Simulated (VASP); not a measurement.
# Nb5B6 (Cmmm) in VASP: single point with PBE

Aim: the single point of Nb5B6 with PBE.

Everything below comes from runs of VASP 6.6.1. Logs are shortened: lines on timing, memory, paths and dates and some standing lists are left out, and cuts for length are marked.

### 1 The cell of the first run

The structure is orthorhombic, space group Cmmm (No. 65). Conventional cell: a = 3.167 Å, b = 22.891 Å, c = 3.317 Å, α = 90.00°, β = 90.00°, γ = 90.00°. Within 3.4 Å of Nb (site symmetry mmm) lie 12 B at 2.47 to 2.50 Å and 8 Nb at 3.06 to 3.32 Å. Nb (site symmetry m2m) has 7 B at 2.38 to 2.59 Å and 10 Nb at 2.94 to 3.32 Å within 3.4 Å. Within 3.4 Å of Nb (site symmetry m2m) lie 7 B at 2.42 to 2.58 Å and 10 Nb at 2.94 to 3.32 Å. B (site symmetry m2m) has 2 B at 1.85 Å and 7 Nb at 2.41 to 2.58 Å within 2.6 Å. Within 2.6 Å of B (site symmetry m2m) lie 2 B at 1.89 Å and 7 Nb at 2.42 to 2.59 Å. Within 2.5 Å of B (site symmetry m2m) lie 3 B at 1.81 to 1.85 Å and 6 Nb at 2.38 to 2.47 Å.

### 2 Single point, PBE

Contents of INCAR:

```
SYSTEM = Nb5B6
  PREC = Accurate
  ENCUT = 520
  EDIFF = 1E-6
  ISMEAR = 0
  SIGMA = 0.1
  LREAL = .False.
  LASPH = .True.
  NELM = 100
  ALGO = Fast
  ISIF = 2
  LWAVE = .False.
  LCHARG = .False.
  GGA = PE
  NBANDS = 52
```

Contents of KPOINTS:

```
regular mesh
0
Gamma
  6 6 6
  0 0 0
```

Contents of POSCAR:

```
Nb5B6
1.0
    1.5833530000    -11.4454950000      0.0000000000
    1.5833530000     11.4454950000      0.0000000000
    0.0000000000      0.0000000000      3.3168910000
Nb B
5 6
Direct
    0.0000000000      0.0000000000      0.0000000000
    0.3857580000      0.6142420000      0.0000000000
    0.6142420000      0.3857580000      0.0000000000
    0.1943350000      0.8056650000      0.5000000000
    0.8056650000      0.1943350000      0.5000000000
    0.0816490000      0.9183510000      0.5000000000
    0.9183510000      0.0816490000      0.5000000000
    0.2725140000      0.7274860000      0.0000000000
    0.7274860000      0.2725140000      0.0000000000
    0.4603730000      0.5396270000      0.5000000000
    0.5396270000      0.4603730000      0.5000000000
```

Potentials or basis: VASP PAW PBE potentials, release 64 (Nb_sv, B).

Launch:

```sh
$ cat potpaw_PBE.64/Nb_sv/POTCAR potpaw_PBE.64/B/POTCAR > POTCAR
$ mpirun -np 1 vasp_std > vasp.out
```

OUTCAR:

```text
SYSTEM = Nb5B6
   PREC = Accurate
   ENCUT = 520
   EDIFF = 1E-6
   ISMEAR = 0
   LREAL = .False.
   LASPH = .True.
   NELM = 100
   ISIF = 2
   GGA = PE

 ion  position               nearest neighbor table
   1  0.000  0.000  0.000-  11 2.47  11 2.47  10 2.47  10 2.47  11 2.47  11 2.47  10 2.47  10 2.47
                             6 2.50   7 2.50   6 2.50   7 2.50
   2  0.386  0.614  0.000-  10 2.38  10 2.38   7 2.41   7 2.41   7 2.41   7 2.41   8 2.59   5 2.94
                             5 2.94   5 2.94   5 2.94
   3  0.614  0.386  0.000-  11 2.38  11 2.38   6 2.41   6 2.41   6 2.41   6 2.41   9 2.59   4 2.94
                             4 2.94   4 2.94   4 2.94
   4  0.194  0.806  0.500-   9 2.42   9 2.42   9 2.42   9 2.42   8 2.44   8 2.44   6 2.58   3 2.94
                             3 2.94   3 2.94   3 2.94   5 3.00   5 3.00
   5  0.806  0.194  0.500-   8 2.42   8 2.42   8 2.42   8 2.42   9 2.44   9 2.44   7 2.58   2 2.94
                             2 2.94   2 2.94   2 2.94   4 3.00   4 3.00
   6  0.082  0.918  0.500-  11 1.85  11 1.85   3 2.41   3 2.41   3 2.41   3 2.41   1 2.50   1 2.50
                             4 2.58
   7  0.918  0.082  0.500-  10 1.85  10 1.85   2 2.41   2 2.41   2 2.41   2 2.41   1 2.50   1 2.50
                             5 2.58
   8  0.273  0.727  0.000-   9 1.89   9 1.89   5 2.42   5 2.42   5 2.42   5 2.42   4 2.44   4 2.44
                             2 2.59
   9  0.727  0.273  0.000-   8 1.89   8 1.89   4 2.42   4 2.42   4 2.42   4 2.42   5 2.44   5 2.44
                             3 2.59
  10  0.460  0.540  0.500-  11 1.81   7 1.85   7 1.85   2 2.38   2 2.38   1 2.47   1 2.47   1 2.47
                             1 2.47
  11  0.540  0.460  0.500-  10 1.81   6 1.85   6 1.85   3 2.38   3 2.38   1 2.47   1 2.47   1 2.47
                             1 2.47

  LATTYP: Found a base centered orthorhombic cell.
 ALAT       =     3.1667060000
 B/A-ratio  =     7.2286438968
 C/A-ratio  =     1.0474262530

  Lattice vectors:

 A1 = (   1.5833530000, -11.4454950000,   0.0000000000)
 A2 = (   1.5833530000,  11.4454950000,   0.0000000000)
 A3 = (   0.0000000000,   0.0000000000,   3.3168910000)

Analysis of symmetry for initial positions (statically):
=====================================================================
 Subroutine PRICEL returns:
 Original cell was already a primitive cell.

 Routine SETGRP: Setting up the symmetry group for a
 base centered orthorhombic supercell.

 Subroutine GETGRP returns: Found  8 space group operations
 (whereof  8 operations were pure point group operations)
 out of a pool of  8 trial point group operations.

The static configuration has the point symmetry D_2h.

Analysis of symmetry for dynamics (positions and initial velocities):
=====================================================================
 Subroutine PRICEL returns:
 Original cell was already a primitive cell.

 Routine SETGRP: Setting up the symmetry group for a
 base centered orthorhombic supercell.

 Subroutine GETGRP returns: Found  8 space group operations
 (whereof  8 operations were pure point group operations)
 out of a pool of  8 trial point group operations.

The dynamic configuration has the point symmetry D_2h.

 Subroutine INISYM returns: Found  8 space group operations
 (whereof  8 operations are pure point group operations),
 and found     1 'primitive' translations

----------------------------------------------------------------------------------------

                                     Primitive cell

  volume of cell :     120.2191

  direct lattice vectors                    reciprocal lattice vectors
     1.583353000-11.445495000  0.000000000     0.315785551 -0.043685310  0.000000000
     1.583353000 11.445495000  0.000000000     0.315785551  0.043685310  0.000000000
     0.000000000  0.000000000  3.316891000     0.000000000  0.000000000  0.301487146

  length of vectors
    11.554495338 11.554495338  3.316891000     0.318792912  0.318792912  0.301487146

  position of ions in fractional coordinates (direct lattice)
     0.000000000  0.000000000  0.000000000
     0.385758000  0.614242000  0.000000000
     0.614242000  0.385758000  0.000000000
     0.194335000  0.805665000  0.500000000
     0.805665000  0.194335000  0.500000000
     0.081649000  0.918351000  0.500000000
     0.918351000  0.081649000  0.500000000
     0.272514000  0.727486000  0.000000000
     0.727486000  0.272514000  0.000000000
     0.460373000  0.539627000  0.500000000
     0.539627000  0.460373000  0.500000000

  ion indices of the primitive-cell ions
   primitive index   ion index
                 1           1
                 2           2
                 3           3
                 4           4
                 5           5
                 6           6
                 7           7
                 8           8
                 9           9
                10          10
                11          11

----------------------------------------------------------------------------------------

 KPOINTS: regular mesh

Automatic generation of k-mesh.
 Grid dimensions read from file:
 generate k-points for:    6    6    6

 Generating k-lattice:

  Cartesian coordinates                     Fractional coordinates (reciprocal lattice)
     0.052630925 -0.007280885  0.000000000     0.166666667 -0.000000000  0.000000000
     0.052630925  0.007280885  0.000000000    -0.000000000  0.166666667  0.000000000
     0.000000000  0.000000000  0.050247858     0.000000000  0.000000000  0.166666667

  Length of vectors
     0.053132152  0.053132152  0.050247858

  Shift w.r.t. Gamma in fractional coordinates (k-lattice)
     0.000000000  0.000000000  0.000000000

 Subroutine IBZKPT returns following result:
 ===========================================

 Found     52 irreducible k-points:

 Following reciprocal coordinates:
            Coordinates               Weight
  0.000000  0.000000  0.000000      1.000000
  0.166667  0.000000  0.000000      4.000000
  0.333333  0.000000  0.000000      4.000000
  0.500000  0.000000  0.000000      2.000000
  0.166667  0.166667  0.000000      2.000000
  0.333333  0.166667  0.000000      4.000000
[... 16 lines left out ...]
  0.333333  0.333333  0.166667      4.000000
  0.500000  0.333333  0.166667      8.000000
 [... further k-points ...]
   k-points           NKPTS =     52   k-points in BZ     NKDIM =     52   number of bands    NBANDS=     52
   number of dos      NEDOS =    301   number of ions     NIONS =     11
   total plane-waves  NPLWV = 226800
   dimension x,y,z NGX =    90 NGY =   90 NGZ =   28
   dimension x,y,z NGXF=   180 NGYF=  180 NGZF=   56
   ions per type =               5   6
   NGX,Y,Z   is equivalent  to a cutoff of  12.95, 12.95, 14.03 a.u.
   NGXF,Y,Z  is equivalent  to a cutoff of  25.90, 25.90, 28.07 a.u.
 SYSTEM =  Nb5B6
   PREC   = accura    normal or accurate (medium, high low for compatibility)
   ISTART =      0    job   : 0-new  1-cont  2-samecut
   ICHARG =      2    charge: 1-file 2-atom 10-const
   ISPIN  =      1    spin polarized calculation?
   LNONCOLLINEAR =      F non collinear calculations
   LSORBIT =      F    spin-orbit coupling
   LASPH  =      T    aspherical Exc in radial PAW
   ENCUT  =  520.0 eV  38.22 Ry    6.18 a.u.  21.48 21.48  6.17*2*pi/ulx,y,z
   NELM   =    100;   NELMIN=  2; NELMDL= -5     # of ELM steps
   EDIFF  = 0.1E-05   stopping-criterion for ELM
   LREAL  =      F    real-space projection
   EDIFFG = 0.1E-04   stopping-criterion for IOM
   NSW    =      0    number of steps for IOM
   IBRION =     -1    ionic relax: 0-MD 1-quasi-New 2-CG
   NFREE  =      0    steps in history (QN), initial steepest desc. (CG)
   ISIF   =      2    stress and relaxation
   ISYM   =      2    0-nonsym 1-usesym 2-fastsym
   POTIM  = 0.5000    time-step for ionic-motion
   TEBEG  =    0.0;   TEEND  =   0.0 temperature during run
   PSTRESS=    0.0 pullay stress
   NELECT =      83.0000    total number of electrons
   NUPDOWN=      -1.0000    fix difference up-down
   EMIN   =  10.00;   EMAX   =-10.00  energy-range for DOS
   EFERMI =   0.00;   METHOD = LEGACY
   ISMEAR =     0;   SIGMA  =   0.10  broadening in eV -4-tet -1-fermi 0-gaus
   EFERMI_NEDOS =   21; number of points for ismear=-14 and -15
   IALGO  =     68    algorithm
   IMIX   =      4    mixing-type and parameters
     AMIX     =   0.40;   BMIX     =  1.00
     AMIX_MAG =   1.60;   BMIX_MAG =  1.00
  volume/ion in A,a.u.               =      10.93        73.75
  Fermi-wavevector in a.u.,A,eV,Ry     =   1.446915  2.734273 28.484654  2.093563
  Thomas-Fermi vector in A             =   2.564929
   LORBIT       =      0    0 simple, 1 ext, 2 COOP (PROOUT), +10 PAW based schemes
   GGA     = PE    functional components
   LHFCALC =     F    Hartree Fock is set to
   AEXX    =    0.0000 exact exchange contribution
   IVDW    =     0    specifies the selected vdW correction
   LEPSILON=     F    determine dielectric tensor
   LRPA    =     F    only Hartree local field effects (RPA)
 non-spin polarized calculation
 RMM-DIIS sequential band-by-band and
 Gauss-broadening in eV      SIGMA  =   0.10
  energy-cutoff  :      520.00
  volume of cell :      120.22
 maximum number of plane-waves:      3268
 NGX is ok and might be reduce to    90
   NGX = 43   NGY = 43   NGZ = 13

 number of electron      82.9999998 magnetization

 Free energy of the ion-electron system (eV)
  ---------------------------------------------------
  ext. energy  EPLUGINS =         0.00000000
  ---------------------------------------------------
  free energy    TOTEN  =      -100.13985121 eV

  energy without entropy =     -100.12404501  energy(sigma->0) =     -100.13194811

 E-fermi :  11.7310     XC(G=0): -12.8932

 val. band max:       11.7186604166   @ k =   0.1667   0.0000   0.1667
 cond. band min:      11.7396558736   @ k =   0.5000   0.5000   0.3333
 fundamental gap:      0.0209954570
 Fermi energy:        11.7310372932

 k-point     1 :       0.0000    0.0000    0.0000
  band No.  band energies     occupation
      1     -43.9071      2.00000
      2     -43.3032      2.00000
      3     -43.2889      2.00000
      4     -43.1375      2.00000
      5     -43.0893      2.00000
      6     -20.1046      2.00000
[... 44 lines left out ...]
     51      14.7217      0.00000
     52      15.8536      0.00000

 k-point     2 :       0.1667    0.0000    0.0000
  band No.  band energies     occupation
      1     -43.8980      2.00000
      2     -43.2846      2.00000
      3     -43.2732      2.00000
      4     -43.1360      2.00000
      5     -43.0925      2.00000
      6     -20.0791      2.00000
[... 44 lines left out ...]
     51      14.3721      0.00000
     52      14.4681      0.00000

 k-point     3 :       0.3333    0.0000    0.0000
  band No.  band energies     occupation
      1     -43.8799      2.00000
      2     -43.2424      2.00000
      3     -43.2386      2.00000
      4     -43.1342      2.00000
      5     -43.1057      2.00000
      6     -20.1881      2.00000
[... 44 lines left out ...]
     51      14.3039      0.00000
     52      14.7633      0.00000
[... 1046 lines left out ...]
 k-point    23 :       0.3333    0.3333    0.1667
  band No.  band energies     occupation
      1     -43.8747      2.00000
      2     -43.2341      2.00000
      3     -43.2303      2.00000
      4     -43.1330      2.00000
      5     -43.1038      2.00000
      6     -20.1764      2.00000
[... 44 lines left out ...]
     51      14.7637      0.00000
     52      15.0237      0.00000

 k-point    24 :       0.5000    0.3333    0.1667
  band No.  band energies     occupation
      1     -43.8928      2.00000
      2     -43.2726      2.00000
      3     -43.2604      2.00000
      4     -43.1394      2.00000
      5     -43.0941      2.00000
      6     -20.0764      2.00000
[... 44 lines left out ...]
     51      14.5690      0.00000
     52      14.7484      0.00000

 [... further k-points ...]

------------------------ aborting loop because EDIFF is reached ----------------------------------------

  FORCE on cell =-STRESS in cart. coord.  units (eV):
  Direction    XX          YY          ZZ          XY          YZ          ZX
  --------------------------------------------------------------------------------------
  -------------------------------------------------------------------------------------
  Total       -1.8681136     -1.6955664     -1.2678092     -0.0000000      0.0000000      0.0000000
  in kB      -24.8966166    -22.5970560    -16.8962751     -0.0000000      0.0000000      0.0000000
  external PRESSURE =     -21.4633159 kB  Pullay stress =       0.0000000 kB

 VOLUME and BASIS-vectors are now :
 -----------------------------------------------------------------------------
  energy-cutoff  :      520.00
  volume of cell :      120.22
      direct lattice vectors                 reciprocal lattice vectors
     1.583353000-11.445495000  0.000000000     0.315785551 -0.043685310  0.000000000
     1.583353000 11.445495000  0.000000000     0.315785551  0.043685310  0.000000000
     0.000000000  0.000000000  3.316891000     0.000000000  0.000000000  0.301487146

 POSITION                                       TOTAL-FORCE (eV/Angst)
 -----------------------------------------------------------------------------------
      0.00000      0.00000      0.00000         0.000000      0.000000     -0.000000
      1.58335      2.61511      0.00000         0.000000     -0.059377     -0.000000
      1.58335     -2.61511      0.00000         0.000000      0.059377     -0.000000
      1.58335      6.99697      1.65845         0.000000     -0.018784      0.000000
      1.58335     -6.99697      1.65845         0.000000      0.018784     -0.000000
      1.58335      9.57647      1.65845         0.000000     -0.034579     -0.000000
      1.58335     -9.57647      1.65845         0.000000      0.034579     -0.000000
      1.58335      5.20738      0.00000         0.000000      0.001521     -0.000000
      1.58335     -5.20738      0.00000         0.000000     -0.001521     -0.000000
      1.58335      0.90710      1.65845         0.000000      0.037395      0.000000
      1.58335     -0.90710      1.65845         0.000000     -0.037395     -0.000000
 -----------------------------------------------------------------------------------
    total drift:                               -0.000000     -0.000000      0.000000

  FREE ENERGIE OF THE ION-ELECTRON SYSTEM (eV)
  ---------------------------------------------------
  free  energy   TOTEN  =      -100.1398512058 eV

  energy  without entropy=     -100.1240450087  energy(sigma->0) =     -100.13194811
```

Wall time 49 min (1 thread of Intel Xeon Platinum 8488C (Sapphire Rapids), shared host); peak memory 0.64 GiB.

Results:

```
Free energy            : -100.1399 eV
Pressure               : -2.1 GPa
Largest force          : 0.059 eV/Å
Band gap on the k mesh : zero (an odd number of electrons rules out a gap without spin polarisation)
```

Forces on the atoms (eV/Å):
```
Nb   0.000  0.000  0.000
Nb   0.000 -0.059  0.000
Nb   0.000  0.059  0.000
Nb   0.000 -0.019  0.000
Nb   0.000  0.019  0.000
B    0.000 -0.035  0.000
B    0.000  0.035  0.000
B    0.000  0.002  0.000
B    0.000 -0.002  0.000
B    0.000  0.037  0.000
B    0.000 -0.037  0.000
```

Levels at points of the mesh, in eV from the Fermi level:
| k point | band 37 | band 38 | band 39 | band 40 | band 41 | band 42 | band 43 | band 44 | band 45 | band 46 |
| --- | --- | --- | --- | --- | --- | --- | --- | --- | --- | --- |
| (0.00, 0.00, 0.00) | -2.76 | -1.65 | -1.65 | 0.17 | 0.65 | 0.70 | 0.81 | 0.89 | 1.26 | 1.43 |
| (0.50, 0.00, 0.00) | -2.72 | -2.28 | -1.97 | -1.92 | -0.67 | -0.52 | 0.01 | 0.46 | 1.16 | 1.32 |
| (0.50, 0.50, 0.00) | -2.99 | -1.91 | -1.32 | 0.47 | 0.59 | 0.60 | 0.82 | 0.99 | 1.05 | 1.05 |
| (0.00, 0.00, 0.50) | -1.94 | -1.17 | -1.02 | -0.80 | -0.76 | -0.57 | -0.50 | -0.04 | 0.07 | 1.45 |
| (0.50, 0.00, 0.50) | -3.30 | -1.44 | -1.38 | -1.37 | -1.29 | 2.35 | 2.82 | 2.97 | 3.02 | 3.03 |
| (0.50, 0.50, 0.50) | -1.89 | -1.42 | -1.27 | -1.20 | -0.95 | 0.03 | 0.13 | 0.38 | 0.84 | 1.13 |

The gap in the log of VASP goes by the Fermi energy; the results here count the filled bands.